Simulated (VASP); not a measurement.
# TaRu (Cm) in VASP: notebook

The runs below take TaRu through electric field gradients, with PBEsol.

Program: VASP 6.6.1. These are calculated values, not measurements. Logs are shortened: lines on timing, memory, paths and dates and some standing lists are left out, and cuts for length are marked.

## Step 1: The cell of the first run

The structure is monoclinic, space group Cm (No. 8). The conventional cell has a = 4.318 Å, b = 4.318 Å, c = 3.389 Å, α = 90.00°, β = 90.00°, γ = 90.00°. Ta (site symmetry m) has 4 Ru at 2.09 to 2.67 Å within 2.8 Å. Ru (site symmetry m) has 4 Ta at 2.09 to 2.67 Å within 2.8 Å.

## Step 2: Electric field gradients, PBEsol (shortest bond scaled by 0.76)

Contents of INCAR:

```
SYSTEM = TaRu
  PREC = Accurate
  ENCUT = 520
  EDIFF = 1E-8
  ISMEAR = -1
  SIGMA = 0.05
  LREAL = .False.
  LASPH = .True.
  NELM = 80
  ALGO = Normal
  ISIF = 2
  LWAVE = .False.
  LCHARG = .False.
  GGA = PS
  LEFG = .True.
  NBANDS = 20
```

Contents of KPOINTS:

```
regular mesh
0
Gamma
  10 10 9
  0 0 0
```

Contents of POSCAR:

```
TaRu
1.0
    3.0530000000      0.0000000000      0.0000000000
    0.0000000000      3.0530000000      0.0000000000
    0.0000000000      0.0000000000      3.3890000000
Ta Ru
1 1
Direct
    0.4400000000      0.4400000000      0.4400000000
    0.0600000000      0.0600000000      0.0600000000
```

Potentials or basis: VASP PAW PBE potentials, release 64 (Ta_pv, Ru_pv).

On the command line:

```bash
$ cat potpaw_PBE.64/Ta_pv/POTCAR potpaw_PBE.64/Ru_pv/POTCAR > POTCAR
$ mpirun -np 1 vasp_std > vasp.out
```

OUTCAR:

```text
SYSTEM = TaRu
   PREC = Accurate
   ENCUT = 520
   EDIFF = 1E-8
   ISMEAR = -1
   LREAL = .False.
   LASPH = .True.
   NELM = 80
   ISIF = 2
   GGA = PS

 ion  position               nearest neighbor table
   1  0.440  0.440  0.440-   2 2.09   2 2.57   2 2.57   2 2.67   2 2.97   2 3.06   2 3.06   2 3.40

   2  0.060  0.060  0.060-   1 2.09   1 2.57   1 2.57   1 2.67   1 2.97   1 3.06   1 3.06   1 3.40

  LATTYP: Found a simple tetragonal cell.
 ALAT       =     3.0530000000
 C/A-ratio  =     1.1100556829

  Lattice vectors:

 A1 = (   3.0530000000,   0.0000000000,   0.0000000000)
 A2 = (   0.0000000000,   3.0530000000,   0.0000000000)
 A3 = (   0.0000000000,   0.0000000000,   3.3890000000)

Analysis of symmetry for initial positions (statically):
=====================================================================
 Subroutine PRICEL returns:
 Original cell was already a primitive cell.

 Routine SETGRP: Setting up the symmetry group for a
 simple tetragonal supercell.

 Subroutine GETGRP returns: Found  2 space group operations
 (whereof  2 operations were pure point group operations)
 out of a pool of 16 trial point group operations.

The static configuration has the point symmetry C_1h.

Analysis of symmetry for dynamics (positions and initial velocities):
=====================================================================
 Subroutine PRICEL returns:
 Original cell was already a primitive cell.

 Routine SETGRP: Setting up the symmetry group for a
 simple tetragonal supercell.

 Subroutine GETGRP returns: Found  2 space group operations
 (whereof  2 operations were pure point group operations)
 out of a pool of 16 trial point group operations.

The dynamic configuration has the point symmetry C_1h.

 Subroutine INISYM returns: Found  2 space group operations
 (whereof  2 operations are pure point group operations),
 and found     1 'primitive' translations

----------------------------------------------------------------------------------------

                                     Primitive cell

  volume of cell :      31.5882

  direct lattice vectors                    reciprocal lattice vectors
     3.053000000  0.000000000  0.000000000     0.327546675  0.000000000  0.000000000
[... 121 lines left out ...]
   NGX = 11   NGY = 11   NGZ = 13

 number of electron      25.0000003 magnetization

 Free energy of the ion-electron system (eV)
  ---------------------------------------------------
  ext. energy  EPLUGINS =         0.00000000
  ---------------------------------------------------
  free energy    TOTEN  =       -21.37339724 eV

  energy without entropy =      -21.35565211  energy(sigma->0) =      -21.36452468

 E-fermi :   9.1230     XC(G=0): -13.2326

 val. band max:        9.1222720711   @ k =  -0.2000   0.0000   0.3333
 cond. band min:       9.1237641845   @ k =   0.5000   0.4000   0.4444
 fundamental gap:      0.0014921134
 Fermi energy:         9.1229524339

 k-point     1 :       0.0000    0.0000    0.0000
  band No.  band energies     occupation
      1     -34.3372      2.00000
      2     -33.7498      2.00000
      3     -33.6874      2.00000
      4     -25.3372      2.00000
      5     -25.2639      2.00000
      6     -25.2017      2.00000
[... 541 lines left out ...]
     19      18.1806      0.00000
     20      19.9815      0.00000

 [... further k-points ...]

------------------------ aborting loop because EDIFF is reached ----------------------------------------

  FORCE on cell =-STRESS in cart. coord.  units (eV):
  Direction    XX          YY          ZZ          XY          YZ          ZX
  --------------------------------------------------------------------------------------
  -------------------------------------------------------------------------------------
  Total        6.9214989      6.9214989      8.7473647      3.5054534      4.7938929      4.7938929
  in kB      351.0634025    351.0634025    443.6726295    177.7991165    243.1496950    243.1496991
  external PRESSURE =     381.9331449 kB  Pullay stress =       0.0000000 kB

 VOLUME and BASIS-vectors are now :
 -----------------------------------------------------------------------------
  energy-cutoff  :      520.00
  volume of cell :       31.59
      direct lattice vectors                 reciprocal lattice vectors
     3.053000000  0.000000000  0.000000000     0.327546675  0.000000000  0.000000000
     0.000000000  3.053000000  0.000000000     0.000000000  0.327546675  0.000000000
     0.000000000  0.000000000  3.389000000     0.000000000  0.000000000  0.295072293

 POSITION                                       TOTAL-FORCE (eV/Angst)
 -----------------------------------------------------------------------------------
      1.34332      1.34332      1.49116         4.641278      4.641278      6.024216
      0.18318      0.18318      0.20334        -4.641278     -4.641278     -6.024216
 -----------------------------------------------------------------------------------
    total drift:                                0.000104      0.000104     -0.000133

  FREE ENERGIE OF THE ION-ELECTRON SYSTEM (eV)
  ---------------------------------------------------
  free  energy   TOTEN  =       -21.3733972412 eV

  energy  without entropy=      -21.3556521112  energy(sigma->0) =      -21.36452468

 Electric field gradients (V/A^2)
---------------------------------------------------------------------
 ion       V_xx      V_yy      V_zz      V_xy      V_xz      V_yz
---------------------------------------------------------------------
   1      -4.960    -4.960     9.920    43.595    86.440    86.440
   2      -1.704    -1.704     3.409    37.365    61.465    61.465
---------------------------------------------------------------------

 Electric field gradients after diagonalization (V/A^2)
 (convention: |V_zz| > |V_xx| > |V_yy|)
----------------------------------------------------------------------
 ion       V_xx      V_yy      V_zz     asymmetry (V_yy - V_xx)/ V_zz
----------------------------------------------------------------------
   1     -98.807   -48.555   147.362       0.341
   2     -68.873   -39.070   107.942       0.276
----------------------------------------------------------------------

           NMR quadrupolar parameters

 Cq : quadrupolar parameter    Cq=e*Q*V_zz/h
 eta: asymmetry parameters     (V_yy - V_xx)/ V_zz
 Q  : nuclear electric quadrupole moment in mb (millibarn)
----------------------------------------------------------------------
 ion       Cq(MHz)       eta       Q (mb)
----------------------------------------------------------------------
   1       0.356       0.341       1.000
   2       0.261       0.276       1.000
----------------------------------------------------------------------
```

It took 4.7 min on 1 thread of AMD EPYC 7R13, shared host; peak memory 0.24 GiB.

What came out:

```
Free energy                             : -21.3734 eV
Pressure                                : 38.2 GPa
Largest force                           : 8.909 eV/Å
Band gap on the k mesh                  : zero (an odd number of electrons rules out a gap without spin polarisation)
Largest electric field gradient by atom : Ta +147.4; Ru +107.9 V/Å²
```

Forces in eV/Å, atoms in the order of the input:
```
Ta   4.641  4.641  6.024
Ru  -4.641 -4.641 -6.024
```

Electric field gradients, principal values (V/Å²):
```
atom    least   middle  greatest (by size)
1 Ta  -48.555  -98.807             147.362
2 Ru  -39.070  -68.873             107.942
```

Caveat: the cell differs from its parent crystal (shortest bond scaled by 0.76); the stress differs along the axes, from 35 to 44 GPa; without QUAD_EFG the Cq values of the log hold for a quadrupole moment of 1 mb, not for the nuclei; the PAW data sets were made with another functional, which shifts forces and pressure a little; spin-orbit coupling is left out, which moves the levels of the heavy elements.

## Step 3: Electric field gradients, PBEsol (shortest bond scaled by 0.7)

Contents of INCAR:

```
SYSTEM = TaRu
PREC = Accurate
ENCUT = 520
EDIFF = 1E-8
ISMEAR = -1
SIGMA = 0.05
LREAL = .False.
LASPH = .True.
NELM = 100
ALGO = Normal
ISIF = 2
LWAVE = .False.
LCHARG = .False.
GGA = PS
LEFG = .True.
NBANDS = 20
```

Contents of KPOINTS:

```
Automatic mesh
0
Gamma
  10 10 9
  0 0 0
```

Contents of POSCAR:

```
TaRu
1.0
    3.0530000000      0.0000000000      0.0000000000
    0.0000000000      3.0530000000      0.0000000000
    0.0000000000      0.0000000000      3.3890000000
Ta Ru
1 1
Direct
    0.4250000000      0.4250000000      0.4250000000
    0.0750000000      0.0750000000      0.0750000000
```

Potentials or basis: VASP PAW PBE potentials, release 64 (Ta_pv, Ru_pv).

On the command line:

```bash
$ cat potpaw_PBE.64/Ta_pv/POTCAR potpaw_PBE.64/Ru_pv/POTCAR > POTCAR
$ mpirun -np 1 vasp_std > vasp.out
```

OUTCAR:

```text
SYSTEM = TaRu
   PREC = Accurate
   ENCUT = 520
   EDIFF = 1E-8
   ISMEAR = -1
   LREAL = .False.
   LASPH = .True.
   NELM = 100
   ISIF = 2
   GGA = PS

 ion  position               nearest neighbor table
   1  0.425  0.425  0.425-   2 1.92   2 2.55   2 2.55   2 2.67   2 3.05   2 3.15   2 3.15
   2  0.075  0.075  0.075-   1 1.92   1 2.55   1 2.55   1 2.67   1 3.05   1 3.15   1 3.15

  LATTYP: Found a simple tetragonal cell.
 ALAT       =     3.0530000000
 C/A-ratio  =     1.1100556829

  Lattice vectors:

 A1 = (   3.0530000000,   0.0000000000,   0.0000000000)
 A2 = (   0.0000000000,   3.0530000000,   0.0000000000)
 A3 = (   0.0000000000,   0.0000000000,   3.3890000000)

Analysis of symmetry for initial positions (statically):
=====================================================================
 Subroutine PRICEL returns:
 Original cell was already a primitive cell.

[... 742 lines left out ...]
  volume of cell :       31.59
      direct lattice vectors                 reciprocal lattice vectors
     3.053000000  0.000000000  0.000000000     0.327546675  0.000000000  0.000000000
     0.000000000  3.053000000  0.000000000     0.000000000  0.327546675  0.000000000
     0.000000000  0.000000000  3.389000000     0.000000000  0.000000000  0.295072293

 POSITION                                       TOTAL-FORCE (eV/Angst)
 -----------------------------------------------------------------------------------
      1.29752      1.29752      1.44032         8.892766      8.892766     10.619942
      0.22898      0.22898      0.25418        -8.892766     -8.892766    -10.619942
 -----------------------------------------------------------------------------------
    total drift:                                0.000176      0.000176      0.000068

  FREE ENERGIE OF THE ION-ELECTRON SYSTEM (eV)
  ---------------------------------------------------
  free  energy   TOTEN  =       -19.3534595037 eV

  energy  without entropy=      -19.3393697930  energy(sigma->0) =      -19.34641465

 Electric field gradients (V/A^2)
---------------------------------------------------------------------
 ion       V_xx      V_yy      V_zz      V_xy      V_xz      V_yz
---------------------------------------------------------------------
   1      -4.830    -4.830     9.660    98.866   149.393   149.393
   2     -13.821   -13.821    27.642    66.899    97.670    97.670
---------------------------------------------------------------------

 Electric field gradients after diagonalization (V/A^2)
 (convention: |V_zz| > |V_xx| > |V_yy|)
----------------------------------------------------------------------
 ion       V_xx      V_yy      V_zz     asymmetry (V_yy - V_xx)/ V_zz
----------------------------------------------------------------------
   1    -163.597  -103.696   267.292       0.224
   2     -98.350   -80.720   179.070       0.098
----------------------------------------------------------------------

           NMR quadrupolar parameters

 Cq : quadrupolar parameter    Cq=e*Q*V_zz/h
 eta: asymmetry parameters     (V_yy - V_xx)/ V_zz
 Q  : nuclear electric quadrupole moment in mb (millibarn)
----------------------------------------------------------------------
 ion       Cq(MHz)       eta       Q (mb)
----------------------------------------------------------------------
   1       0.646       0.224       1.000
   2       0.433       0.098       1.000
----------------------------------------------------------------------
```

Run time: 4.1 min. Hardware: 1 thread of AMD EPYC 7R13, shared host; peak memory 0.24 GiB.

What came out:

```yaml
Free_energy: -19.3535 eV
Pressure: 69.1 GPa
Largest_force: 16.460 eV/Å
Band_gap_on_the_k_mesh: zero (an odd number of electrons rules out a gap without spin polarisation)
Largest_electric_field_gradient_by_atom: Ta +267.3; Ru +179.1 V/Å²
```

Forces in eV/Å, atoms in the order of the input:
```
Ta    8.893   8.893  10.620
Ru   -8.893  -8.893 -10.620
```

Electric field gradients, principal values (V/Å²):
```tsv
atom	least	middle	greatest (by size)
1 Ta	-103.696	-163.597	267.292
2 Ru	-80.720	-98.350	179.070
```

Caveat: the cell differs from its parent crystal (shortest bond scaled by 0.7); atoms lie so close that the PAW spheres overlap strongly, which falsifies energies and pressures; the cell stands under pressure; without QUAD_EFG the Cq values of the log hold for a quadrupole moment of 1 mb, not for the nuclei; the PAW data sets were made with another functional, which shifts forces and pressure a little; spin-orbit coupling is left out, which moves the levels of the heavy elements.

(Continued in part 2 of 2.)
